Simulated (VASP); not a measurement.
# RbLuSe2 (P1) in VASP: single point with PBEsol

Aim: the single point of RbLuSe2 with PBEsol.

Everything below comes from runs of VASP 6.6.1. Logs are shortened: lines on timing, memory, paths and dates and some standing lists are left out, and cuts for length are marked.

## Step 1: The cell of the first run

The typed cell holds 4 atoms: a = 8.224 Å, b = 8.224 Å, c = 8.224 Å, α = 29.08°, β = 29.08°, γ = 29.08°.

## Step 2: Single point, PBEsol

Contents of INCAR:

```
SYSTEM = RbLuSe2
PREC = Accurate ; ENCUT = 520
EDIFF = 1E-7 ; ISMEAR = -1
SIGMA = 0.08 ; LREAL = .FALSE.
LASPH = .TRUE. ; NELM = 80
ALGO = Normal ; ISIF = 2
LWAVE = .FALSE. ; LCHARG = .FALSE.
GGA = PS ; NBANDS = 31
```

Contents of KPOINTS:

```
regular mesh
0
G
  5 5 5
  0 0 0
```

Contents of POSCAR:

```
RbLuSe2
1.0
    2.0647000000      1.1920551008      7.8713333333
   -2.0647000000      1.1920551008      7.8713333333
    0.0000000000     -2.3841102016      7.8713333333
Rb Lu Se
1 1 2
Direct
    0.0109890194     -0.0285658797      0.0201238240
    0.5051977549      0.5124864651      0.4881014580
    0.2486305274      0.2365968179      0.2108957596
    0.7279605648      0.7666543217      0.7936870107
```

Potentials or basis: VASP PAW PBE potentials, release 64 (Rb_sv, Lu, Se).

Started as:

```sh
$ cat potpaw_PBE.64/Rb_sv/POTCAR potpaw_PBE.64/Lu/POTCAR potpaw_PBE.64/Se/POTCAR > POTCAR
$ mpirun -np 1 vasp_std > vasp.out
```

OUTCAR:

```text
SYSTEM = RbLuSe2
   PREC = Accurate
   ENCUT = 520
   EDIFF = 1E-7
   ISMEAR = -1
   LREAL = .FALSE.
   LASPH = .TRUE.
   NELM = 80
   ISIF = 2
   GGA = PS

 ion  position               nearest neighbor table
   1  0.011  0.971  0.020-   4 3.16   3 3.31   4 3.31   4 3.37   3 3.38   3 3.49   2 4.52   2 4.55
                             2 4.57   2 4.64   2 4.66   2 4.69
   2  0.505  0.512  0.488-   3 2.79   3 2.80   4 2.81   3 2.86   4 2.96   4 3.05   1 4.52   1 4.55
                             1 4.57   1 4.64   1 4.66   1 4.69
   3  0.249  0.237  0.211-   2 2.79   2 2.80   2 2.86   1 3.31   1 3.38   1 3.49
   4  0.728  0.767  0.794-   2 2.81   2 2.96   2 3.05   1 3.16   1 3.31   1 3.37

  LATTYP: Found a trigonal (rhomboedric) cell.
 ALAT       =     8.2244677577
 COS(alpha) =     0.8739542211

  Lattice vectors:

 A1 = (   2.0647000000,   1.1920551008,   7.8713333333)
 A2 = (  -2.0647000000,   1.1920551008,   7.8713333333)
 A3 = (   0.0000000000,  -2.3841102016,   7.8713333333)

Analysis of symmetry for initial positions (statically):
=====================================================================
 Subroutine PRICEL returns:
 Original cell was already a primitive cell.

 Routine SETGRP: Setting up the symmetry group for a
 trigonal (rhombohedral) supercell.

 Subroutine GETGRP returns: Found  1 space group operations
 (whereof  1 operations were pure point group operations)
 out of a pool of 12 trial point group operations.

The static configuration has the point symmetry C_1 .

Analysis of symmetry for dynamics (positions and initial velocities):
=====================================================================
 Subroutine PRICEL returns:
 Original cell was already a primitive cell.

 Routine SETGRP: Setting up the symmetry group for a
 trigonal (rhombohedral) supercell.

 Subroutine GETGRP returns: Found  1 space group operations
 (whereof  1 operations were pure point group operations)
 out of a pool of 12 trial point group operations.

The dynamic configuration has the point symmetry C_1 .

 Subroutine INISYM returns: Found  1 space group operations
 (whereof  1 operations are pure point group operations),
 and found     1 'primitive' translations

----------------------------------------------------------------------------------------

                                     Primitive cell

  volume of cell :     116.2393

  direct lattice vectors                    reciprocal lattice vectors
     2.064700000  1.192055101  7.871333333     0.242165932  0.139814566  0.042347760
    -2.064700000  1.192055101  7.871333333    -0.242165932  0.139814566  0.042347760
     0.000000000 -2.384110202  7.871333333     0.000000000 -0.279629132  0.042347760

  length of vectors
     8.224467758  8.224467758  8.224467758     0.282817581  0.282817581  0.282817581

  position of ions in fractional coordinates (direct lattice)
     0.010989019  0.971434120  0.020123824
     0.505197755  0.512486465  0.488101458
     0.248630527  0.236596818  0.210895760
     0.727960565  0.766654322  0.793687011

  ion indices of the primitive-cell ions
   primitive index   ion index
                 1           1
                 2           2
                 3           3
                 4           4

----------------------------------------------------------------------------------------

 KPOINTS: regular mesh

Automatic generation of k-mesh.
 Grid dimensions read from file:
 generate k-points for:    5    5    5

 Generating k-lattice:

  Cartesian coordinates                     Fractional coordinates (reciprocal lattice)
     0.048433186  0.027962913  0.008469552     0.200000000  0.000000000  0.000000000
    -0.048433186  0.027962913  0.008469552     0.000000000  0.200000000  0.000000000
     0.000000000 -0.055925826  0.008469552     0.000000000  0.000000000  0.200000000

  Length of vectors
     0.056563516  0.056563516  0.056563516

  Shift w.r.t. Gamma in fractional coordinates (k-lattice)
     0.000000000  0.000000000  0.000000000

 Subroutine IBZKPT returns following result:
 ===========================================

 Found     63 irreducible k-points:

 Following reciprocal coordinates:
            Coordinates               Weight
  0.000000  0.000000  0.000000      1.000000
  0.200000  0.000000  0.000000      2.000000
  0.000000  0.200000  0.000000      2.000000
  0.000000  0.000000  0.200000      2.000000
  0.400000  0.000000  0.000000      2.000000
  0.000000  0.400000  0.000000      2.000000
[... 16 lines left out ...]
 -0.200000  0.200000  0.000000      2.000000
  0.200000 -0.000000 -0.200000      2.000000
 [... further k-points ...]
   k-points           NKPTS =     63   k-points in BZ     NKDIM =     63   number of bands    NBANDS=     31
   number of dos      NEDOS =    301   number of ions     NIONS =      4
   total plane-waves  NPLWV = 262144
   dimension x,y,z NGX =    64 NGY =   64 NGZ =   64
   dimension x,y,z NGXF=   128 NGYF=  128 NGZF=  128
   ions per type =               1   1   2
   NGX,Y,Z   is equivalent  to a cutoff of  12.94, 12.94, 12.94 a.u.
   NGXF,Y,Z  is equivalent  to a cutoff of  25.87, 25.87, 25.87 a.u.
 SYSTEM =  RbLuSe2
   PREC   = accura    normal or accurate (medium, high low for compatibility)
   ISTART =      0    job   : 0-new  1-cont  2-samecut
   ICHARG =      2    charge: 1-file 2-atom 10-const
   ISPIN  =      1    spin polarized calculation?
   LNONCOLLINEAR =      F non collinear calculations
   LSORBIT =      F    spin-orbit coupling
   LASPH  =      T    aspherical Exc in radial PAW
   ENCUT  =  520.0 eV  38.22 Ry    6.18 a.u.  15.29 15.29 15.29*2*pi/ulx,y,z
   NELM   =     80;   NELMIN=  2; NELMDL= -5     # of ELM steps
   EDIFF  = 0.1E-06   stopping-criterion for ELM
   LREAL  =      F    real-space projection
   EDIFFG = 0.1E-05   stopping-criterion for IOM
   NSW    =      0    number of steps for IOM
   IBRION =     -1    ionic relax: 0-MD 1-quasi-New 2-CG
   NFREE  =      0    steps in history (QN), initial steepest desc. (CG)
   ISIF   =      2    stress and relaxation
   ISYM   =      2    0-nonsym 1-usesym 2-fastsym
   POTIM  = 0.5000    time-step for ionic-motion
   TEBEG  =    0.0;   TEEND  =   0.0 temperature during run
   PSTRESS=    0.0 pullay stress
   NELECT =      46.0000    total number of electrons
   NUPDOWN=      -1.0000    fix difference up-down
   EMIN   =  10.00;   EMAX   =-10.00  energy-range for DOS
   EFERMI =   0.00;   METHOD = LEGACY
   ISMEAR =    -1;   SIGMA  =   0.08  broadening in eV -4-tet -1-fermi 0-gaus
   EFERMI_NEDOS =   21; number of points for ismear=-14 and -15
   IALGO  =     38    algorithm
   IMIX   =      4    mixing-type and parameters
     AMIX     =   0.40;   BMIX     =  1.00
     AMIX_MAG =   1.60;   BMIX_MAG =  1.00
  volume/ion in A,a.u.               =      29.06       196.11
  Fermi-wavevector in a.u.,A,eV,Ry     =   1.201923  2.271304 19.655220  1.444618
  Thomas-Fermi vector in A             =   2.337718
   LORBIT       =      0    0 simple, 1 ext, 2 COOP (PROOUT), +10 PAW based schemes
   GGA     = PS    functional components
   LHFCALC =     F    Hartree Fock is set to
   AEXX    =    0.0000 exact exchange contribution
   IVDW    =     0    specifies the selected vdW correction
   LEPSILON=     F    determine dielectric tensor
   LRPA    =     F    only Hartree local field effects (RPA)
 non-spin polarized calculation
  energy-cutoff  :      520.00
  volume of cell :      116.24
 maximum number of plane-waves:      3179
 NGX is ok and might be reduce to    64
   NGX = 31   NGY = 31   NGZ = 31

 number of electron      46.0000001 magnetization

 Free energy of the ion-electron system (eV)
  ---------------------------------------------------
  ext. energy  EPLUGINS =         0.00000000
  ---------------------------------------------------
  free energy    TOTEN  =       -20.23286255 eV

  energy without entropy =      -20.23285948  energy(sigma->0) =      -20.23286102

 E-fermi :   2.4243     XC(G=0):  -9.2604

 val. band max:        1.5904706235   @ k =   0.0000   0.0000   0.0000
 cond. band min:       3.3093416092   @ k =  -0.4000  -0.4000   0.2000
 fundamental gap:      1.7188709857
 Fermi energy:         2.4243298719

 k-point     1 :       0.0000    0.0000    0.0000
  band No.  band energies     occupation
      1     -54.2147      2.00000
      2     -24.8915      2.00000
      3     -24.8475      2.00000
      4     -24.8183      2.00000
      5     -24.6234      2.00000
      6     -10.6533      2.00000
[... 23 lines left out ...]
     30       6.5773      0.00000
     31       7.4222      0.00000

 k-point     2 :       0.2000    0.0000    0.0000
  band No.  band energies     occupation
      1     -54.2142      2.00000
      2     -24.8873      2.00000
      3     -24.8711      2.00000
      4     -24.8248      2.00000
      5     -24.6086      2.00000
      6     -10.5131      2.00000
[... 23 lines left out ...]
     30       7.0342      0.00000
     31       7.8030      0.00000

 k-point     3 :       0.0000    0.2000    0.0000
  band No.  band energies     occupation
      1     -54.2142      2.00000
      2     -24.8866      2.00000
      3     -24.8657      2.00000
      4     -24.8317      2.00000
      5     -24.6087      2.00000
      6     -10.5013      2.00000
[... 23 lines left out ...]
     30       7.0458      0.00000
     31       7.9283      0.00000

 k-point     4 :       0.0000    0.0000    0.2000
  band No.  band energies     occupation
      1     -54.2142      2.00000
      2     -24.8872      2.00000
      3     -24.8554      2.00000
      4     -24.8419      2.00000
      5     -24.6088      2.00000
      6     -10.4933      2.00000
[... 23 lines left out ...]
     30       6.8431      0.00000
     31       7.9132      0.00000

 k-point     5 :       0.4000    0.0000    0.0000
  band No.  band energies     occupation
      1     -54.2133      2.00000
      2     -24.9134      2.00000
      3     -24.8769      2.00000
      4     -24.8344      2.00000
      5     -24.5846      2.00000
      6     -10.3199      2.00000
[... 23 lines left out ...]
     30       7.4228      0.00000
     31       7.8622      0.00000
[... 542 lines left out ...]
     30       7.4740      0.00000
     31       7.9502      0.00000

 k-point    22 :       0.0000   -0.2000    0.4000
  band No.  band energies     occupation
      1     -54.2131      2.00000
      2     -24.8969      2.00000
      3     -24.8756      2.00000
      4     -24.8679      2.00000
      5     -24.5777      2.00000
      6     -10.1892      2.00000
[... 23 lines left out ...]
     30       7.4545      0.00000
     31       7.9481      0.00000

 k-point    23 :      -0.2000    0.2000    0.0000
  band No.  band energies     occupation
      1     -54.2135      2.00000
      2     -24.8990      2.00000
      3     -24.8779      2.00000
      4     -24.8407      2.00000
      5     -24.5894      2.00000
      6     -10.3218      2.00000
[... 23 lines left out ...]
     30       7.3249      0.00000
     31       7.4207      0.00000

 k-point    24 :       0.2000   -0.0000   -0.2000
  band No.  band energies     occupation
      1     -54.2135      2.00000
      2     -24.8949      2.00000
      3     -24.8757      2.00000
      4     -24.8477      2.00000
      5     -24.5895      2.00000
      6     -10.3061      2.00000
[... 23 lines left out ...]
     30       7.2089      0.00000
     31       7.5124      0.00000

 [... further k-points ...]

------------------------ aborting loop because EDIFF is reached ----------------------------------------

  FORCE on cell =-STRESS in cart. coord.  units (eV):
  Direction    XX          YY          ZZ          XY          YZ          ZX
  --------------------------------------------------------------------------------------
  -------------------------------------------------------------------------------------
  Total       -0.8702111     -0.9064013     -1.0346066      0.0564416     -0.5689159     -0.1831117
  in kB      -11.9945063    -12.4933310    -14.2604414      0.7779591     -7.8416198     -2.5239093
  external PRESSURE =     -12.9160929 kB  Pullay stress =       0.0000000 kB

 VOLUME and BASIS-vectors are now :
 -----------------------------------------------------------------------------
  energy-cutoff  :      520.00
  volume of cell :      116.24
      direct lattice vectors                 reciprocal lattice vectors
     2.064700000  1.192055101  7.871333333     0.242165932  0.139814566  0.042347760
    -2.064700000  1.192055101  7.871333333    -0.242165932  0.139814566  0.042347760
     0.000000000 -2.384110202  7.871333333     0.000000000 -0.279629132  0.042347760

 POSITION                                       TOTAL-FORCE (eV/Angst)
 -----------------------------------------------------------------------------------
     -1.98303      1.12313      7.89138        -0.201407      0.020411     -0.070520
     -0.01505      0.04945     11.85254         0.069084     -0.104970     -0.774303
      0.02485      0.07562      5.47942        -0.132701     -0.304782     -0.195518
     -0.07989     -0.11057     18.01199         0.265024      0.389341      1.040341
 -----------------------------------------------------------------------------------
    total drift:                               -0.000034     -0.000017     -0.000537

  FREE ENERGIE OF THE ION-ELECTRON SYSTEM (eV)
  ---------------------------------------------------
  free  energy   TOTEN  =       -20.2328625461 eV

  energy  without entropy=      -20.2328594847  energy(sigma->0) =      -20.23286102
```

Run time: 14 min. Hardware: 1 thread of Intel Xeon Platinum 8488C (Sapphire Rapids), shared host; peak memory 0.72 GiB.

Results:

| Quantity | Value |
| --- | --- |
| Free energy | -20.2329 eV |
| Pressure | -1.3 GPa |
| Largest force | 1.142 eV/Å |
| Band gap on the k mesh | 1.72 eV (least direct gap 2.45 eV) |

Forces in eV/Å, atoms in the order of the input:
```
Rb  -0.201  0.020 -0.071
Lu   0.069 -0.105 -0.774
Se  -0.133 -0.305 -0.196
Se   0.265  0.389  1.040
```

Caveat: the PAW data sets were made with another functional, which shifts forces and pressure a little; spin-orbit coupling is left out, which moves the levels of the heavy elements; an odd mesh through Γ misses points on the zone boundary, where band edges can lie.
